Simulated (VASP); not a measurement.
# Shielding tensors and field gradients of Na2SO4

Wanted: the shieldings and field gradients at the nuclei of Na2SO4. The cell has space group Cmcm. The start is a cell from a database of measured crystal structures.

Method: LDA; plane waves and PAW (S, Na_pv, O), in the first sound run; inputs show where later runs differ, in VASP 6.6.1.

The database entry behind the starting cell is an old determination (1940), so it need not match the best structure at ambient conditions.

## 1. The structure

The structure is orthorhombic, space group Cmcm (No. 63). Conventional cell: a = 5.590 Å, b = 8.930 Å, c = 6.980 Å, α = 90.00°, β = 90.00°, γ = 90.00°. S has 4 O at 1.51 to 1.52 Å nearest. Nearest to Na lie 6 O at 2.29 to 2.39 Å. Nearest to Na lie 6 O at 2.32 to 2.81 Å. Nearest to O lie 1 S at 1.51 Å and 2 Na at 2.29 to 2.32 Å. Nearest to O lie 1 S at 1.52 Å and 4 Na at 2.39 to 2.81 Å. Farther neighbours and most contacts between anions are not listed.

As a file:

```cif
data_structure
_symmetry_space_group_name_H-M 'P 1'
_symmetry_Int_Tables_number 1
_cell_length_a 5.2677
_cell_length_b 5.2677
_cell_length_c 6.9800
_cell_angle_alpha 90.000
_cell_angle_beta 90.000
_cell_angle_gamma 115.909
_cell_volume 174.22
loop_
_atom_site_label
_atom_site_type_symbol
_atom_site_fract_x
_atom_site_fract_y
_atom_site_fract_z
_atom_site_occupancy
S1 S 0.84700 0.15300 0.75000 1
S2 S 0.15300 0.84700 0.25000 1
Na3 Na 0.50000 0.50000 0.50000 1
Na4 Na 0.50000 0.50000 0.00000 1
Na5 Na 0.18500 0.81500 0.75000 1
Na6 Na 0.81500 0.18500 0.25000 1
O7 O 0.25000 0.75000 0.42800 1
O8 O 0.75000 0.25000 0.92800 1
O9 O 0.75000 0.25000 0.57200 1
O10 O 0.25000 0.75000 0.07200 1
O11 O 0.27300 0.16700 0.25000 1
O12 O 0.72700 0.83300 0.75000 1
O13 O 0.16700 0.27300 0.75000 1
O14 O 0.83300 0.72700 0.25000 1
```

## 2. Ground state

The next steps need an insulator, so the gap is checked first.

Input file INCAR:

```
SYSTEM = Na2SO4
PREC = Accurate
ENCUT = 520
EDIFF = 1E-07
NELM = 100
ISMEAR = 0
SIGMA = 0.01
LREAL = .FALSE.
ALGO = Normal
GGA = CA
NBANDS = 58
LORBIT = 11
LWAVE = .FALSE.
LCHARG = .FALSE.
KPAR = 4
NCORE = 2
```

Input file POSCAR:

```
Na2SO4
1.0
    2.7950000000     -4.4650000000      0.0000000000
    2.7950000000      4.4650000000      0.0000000000
    0.0000000000      0.0000000000      6.9800000000
S Na O
2 4 8
Direct
    0.8470000000      0.1530000000      0.7500000000
    0.1530000000      0.8470000000      0.2500000000
    0.5000000000      0.5000000000      0.5000000000
    0.5000000000      0.5000000000      0.0000000000
    0.1850000000      0.8150000000      0.7500000000
    0.8150000000      0.1850000000      0.2500000000
    0.2500000000      0.7500000000      0.4280000000
    0.7500000000      0.2500000000      0.9280000000
    0.7500000000      0.2500000000      0.5720000000
    0.2500000000      0.7500000000      0.0720000000
    0.2730000000      0.1670000000      0.2500000000
    0.7270000000      0.8330000000      0.7500000000
    0.1670000000      0.2730000000      0.7500000000
    0.8330000000      0.7270000000      0.2500000000
```

Input file KPOINTS:

```
Automatic mesh
0
Gamma
4 4 3
0 0 0
```

PAW data sets: S, Na_pv and O (PBE family, release 64).

Started as:

```bash
> mpirun -np 8 vasp_std
```

What it wrote:

```text
[banner, memory and clock lines left out]
running    8 mpi-ranks, on    1 nodes
 distrk:  each k-point on    2 cores,    4 groups
 distr:  one band on    2 cores,    1 groups

 POSCAR found type information on POSCAR S NaO
 POSCAR found :  3 types and      14 ions
|                                                                             |
|               ----> ADVICE to this user running VASP <----                  |
|                                                                             |
|     You enforced a specific xc type in the INCAR file but a different       |
|     [... a line on the potential file left out ...]
|     I HOPE YOU KNOW WHAT YOU ARE DOING!                                     |
|                                                                             |

 LDA part: xc-table for (Slater(with rela. corr.)+CA(PZ))
 , standard interpolation
 POSCAR, INCAR and KPOINTS ok, starting setup
 FFT: planning ... GRIDC
 FFT: planning ... GRID_SOFT
 FFT: planning ... GRID
 WAVECAR not read
 entering main loop
       N       E                     dE             d eps       ncg     rms          rms(c)
DAV:   1     0.113497651904E+04    0.11350E+04   -0.43545E+04  1624   0.174E+03
DAV:   2     0.766406826011E+02   -0.10583E+04   -0.99939E+03  1808   0.487E+02
DAV:   3    -0.884447109238E+02   -0.16509E+03   -0.16208E+03  1764   0.200E+02
DAV:   4    -0.974604515477E+02   -0.90157E+01   -0.88913E+01  2102   0.497E+01
DAV:   5    -0.977321266210E+02   -0.27168E+00   -0.27003E+00  2064   0.873E+00    0.528E+01
DAV:   6    -0.866453076270E+02    0.11087E+02   -0.34415E+01  2406   0.372E+01    0.210E+01
DAV:   7    -0.869124950214E+02   -0.26719E+00   -0.52219E+00  2054   0.960E+00    0.125E+01
DAV:   8    -0.868286626967E+02    0.83832E-01   -0.32089E-01  2168   0.311E+00    0.216E+00
DAV:   9    -0.868189960829E+02    0.96666E-02   -0.55986E-02  1958   0.121E+00    0.126E+00
DAV:  10    -0.868186151055E+02    0.38098E-03   -0.33149E-03  2000   0.324E-01    0.308E-01
DAV:  11    -0.868184518299E+02    0.16328E-03   -0.95600E-04  2158   0.155E-01    0.552E-02
DAV:  12    -0.868184553737E+02   -0.35439E-05   -0.75108E-05  2136   0.567E-02    0.401E-02
DAV:  13    -0.868184557779E+02   -0.40412E-06   -0.44368E-06  2070   0.128E-02    0.269E-02
DAV:  14    -0.868184553317E+02    0.44614E-06   -0.26288E-06  2200   0.930E-03    0.318E-03
DAV:  15    -0.868184552724E+02    0.59361E-07   -0.31714E-07  1648   0.467E-03
   1 F= -.86818455E+02 E0= -.86818455E+02  d E =-.727810E-42
```

Wall time 44 s (8 MPI ranks of AMD EPYC 7R43, shared host); peak memory 1.5 GiB.

Lines that name or quote the potential files are left out of all logs, and their timing lines are given in words.

From OUTCAR (step 2):

```text
ion  position               nearest neighbor table
   1  0.847  0.153  0.750-   8 1.51   9 1.51  12 1.52  13 1.52
   2  0.153  0.847  0.250-   7 1.51  10 1.51  11 1.52  14 1.52
   3  0.500  0.500  0.500-   7 2.29   9 2.29
   4  0.500  0.500  0.000-   8 2.29  10 2.29
   5  0.185  0.815  0.750-   7 2.32  10 2.32
   6  0.815  0.185  0.250-   8 2.32   9 2.32
   7  0.250  0.750  0.428-   2 1.51   3 2.29   5 2.32
   8  0.750  0.250  0.928-   1 1.51   4 2.29   6 2.32
   9  0.750  0.250  0.572-   1 1.51   3 2.29   6 2.32
  10  0.250  0.750  0.072-   2 1.51   4 2.29   5 2.32
  11  0.273  0.167  0.250-   2 1.52
  12  0.727  0.833  0.750-   1 1.52
  13  0.167  0.273  0.750-   1 1.52
  14  0.833  0.727  0.250-   2 1.52

  LATTYP: Found a base centered orthorhombic cell.
 ALAT       =     5.5900000000
 B/A-ratio  =     1.5974955277
 C/A-ratio  =     1.2486583184

 Subroutine GETGRP returns: Found  8 space group operations
 (whereof  4 operations were pure point group operations)

The static configuration has the point symmetry C_2h.
 The point group associated with its full space group is D_2h.

 Found     14 irreducible k-points:

   k-points           NKPTS =     14   k-points in BZ     NKDIM =     14   number of bands    NBANDS=     58

   dimension x,y,z NGX =    40 NGY =   40 NGZ =   54
   dimension x,y,z NGXF=    80 NGYF=   80 NGZF=  108

   ENCUT  =  520.0 eV  38.22 Ry    6.18 a.u.   9.79  9.79 12.98*2*pi/ulx,y,z

   NELECT =      88.0000    total number of electrons

 k-points in reciprocal lattice and weights: Automatic mesh
   0.00000000  0.00000000  0.00000000       0.021
   0.25000000  0.00000000  0.00000000       0.083
   0.50000000  0.00000000  0.00000000       0.042
   0.25000000  0.25000000  0.00000000       0.042
   0.50000000  0.25000000  0.00000000       0.083
  -0.25000000  0.25000000  0.00000000       0.042
   0.50000000  0.50000000  0.00000000       0.021
   0.00000000  0.00000000  0.33333333       0.042
   0.25000000  0.00000000  0.33333333       0.167
[...]
-0.25000000  0.25000000  0.33333333       0.083
   0.50000000  0.50000000  0.33333333       0.042

 average (electrostatic) potential at core
       1 -93.6757       2 -93.6757       3 -45.0027       4 -45.0027       5 -45.6048
       6 -45.6048       7 -72.9467       8 -72.9467       9 -72.9467      10 -72.9467
      11 -73.0987      12 -73.0987      13 -73.0987      14 -73.0987

 E-fermi :   0.6058

 k-point     1 :       0.0000    0.0000    0.0000
  band No.  band energies     occupation
    ...
     40      -0.0506      2.00000
     41      -0.0189      2.00000
     42       0.1991      2.00000
     43       0.2702      2.00000
     44       0.3071      2.00000
     45       5.2369      0.00000
     46       7.8656      0.00000
     47       8.0264      0.00000
     48       8.3346      0.00000
     49       8.9978      0.00000
    ...

 k-point     2 :       0.2500    0.0000    0.0000
  band No.  band energies     occupation
    ...
     40      -0.0310      2.00000
     41       0.0045      2.00000
     42       0.0702      2.00000
     43       0.0884      2.00000
     44       0.2870      2.00000
     45       5.9330      0.00000
     46       7.9580      0.00000
     47       8.2495      0.00000
     48       8.5019      0.00000
     49       8.8501      0.00000
    ...

 k-point     3 :       0.5000    0.0000    0.0000
  band No.  band energies     occupation
    ...
     40      -0.2102      2.00000
     41      -0.0582      2.00000
     42       0.1045      2.00000
     43       0.1879      2.00000
     44       0.1913      2.00000
     45       6.9207      0.00000
     46       7.7173      0.00000
     47       8.1410      0.00000
     48       8.6762      0.00000
     49       8.9789      0.00000
    ...

  Total       -6.7379587     -8.5071949    -11.0400812      0.0000000     -0.0000000      0.0000000
  in kB      -61.9655392    -78.2362944   -101.5299459      0.0000000     -0.0000000      0.0000000
  external PRESSURE =     -80.5772599 kB  Pullay stress =       0.0000000 kB

  energy-cutoff  :      520.00
  volume of cell :      174.22
      direct lattice vectors                 reciprocal lattice vectors
     2.795000000 -4.465000000  0.000000000     0.178890877 -0.111982083  0.000000000
     2.795000000  4.465000000  0.000000000     0.178890877  0.111982083  0.000000000
     0.000000000  0.000000000  6.980000000     0.000000000  0.000000000  0.143266476

 POSITION                                       TOTAL-FORCE (eV/Angst)
 -----------------------------------------------------------------------------------
      2.79500     -3.09871      5.23500         0.000000      0.407622      0.000000
      2.79500      3.09871      1.74500         0.000000     -0.407622      0.000000
      2.79500      0.00000      3.49000        -0.000000      0.000000      0.000000
      2.79500      0.00000      0.00000         0.000000      0.000000      0.000000
      2.79500      2.81295      5.23500         0.000000     -0.007784      0.000000
      2.79500     -2.81295      1.74500         0.000000      0.007784      0.000000
      2.79500      2.23250      2.98744         0.000000      1.004169     -1.636118
      2.79500     -2.23250      6.47744         0.000000     -1.004169     -1.636118
      2.79500     -2.23250      3.99256         0.000000     -1.004169      1.636118
      2.79500      2.23250      0.50256         0.000000      1.004169      1.636118
      1.22980     -0.47329      1.74500        -0.988548     -0.739995      0.000000
      4.36020      0.47329      5.23500         0.988548      0.739995     -0.000000
      1.22980      0.47329      5.23500        -0.988548      0.739995      0.000000
      4.36020     -0.47329      1.74500         0.988548     -0.739995     -0.000000
 -----------------------------------------------------------------------------------
    total drift:                                0.000000     -0.000000     -0.000000

  FREE ENERGIE OF THE ION-ELECTRON SYSTEM (eV)
  ---------------------------------------------------
  free  energy   TOTEN  =       -86.8184552724 eV

  energy  without entropy=      -86.8184552724  energy(sigma->0) =      -86.81845527

 total charge
# of ion       s       p       d       tot
------------------------------------------
    1        1.216   2.199   0.000   3.416
    2        1.216   2.199   0.000   3.416
    3        0.049   5.993   0.000   6.042
    4        0.049   5.993   0.000   6.042
    5        0.042   5.983   0.000   6.025
    6        0.042   5.983   0.000   6.025
    7        1.566   3.522   0.000   5.088
    8        1.566   3.522   0.000   5.088
    9        1.566   3.522   0.000   5.088
   10        1.566   3.522   0.000   5.088
   11        1.563   3.527   0.000   5.090
   12        1.563   3.527   0.000   5.090
   13        1.563   3.527   0.000   5.090
   14        1.563   3.527   0.000   5.090
--------------------------------------------------
tot         15.131  56.545   0.000  71.676

[... 3 further parts left out ...]
```

The gap is read on the k-mesh alone, so it is an upper bound where the band edges lie off the mesh. The PAW data sets were made with PBE, though LDA sets exist; this is a small mismatch.

A gap read on the k-mesh alone can miss the band edges.

Numbers from this step:

* free energy (TOTEN): -86.8185 eV
* Fermi energy: 0.6058 eV
* pressure: -8.058 GPa
* gap on the k-mesh: 4.725 eV
* least direct gap on the k-mesh: 4.930 eV

The cell has a gap of 4.72 eV on this mesh and a pressure of -8.1 GPa, which holds the misfit of the given cell and coordinates with this functional, and any error of cutoff, mesh and data sets. Forces of up to 1.9 eV/Å remain in these settings, so the given coordinates are far from this level's minimum.

(Part 1 of 3 ends here.)

[Lines on the potential files, build, host, timing and source positions are cut from VASP's logs without a mark.]

[Logs are printed without paths, hosts, clocks, repeated set-up lines and the standing remarks that a program may print on its own settings, such as how far it seeks lower states.]

[Hosts, paths, dates, database ids (printed as entryN), source tags and the programs' standing remarks are cut or masked in the printed files.]
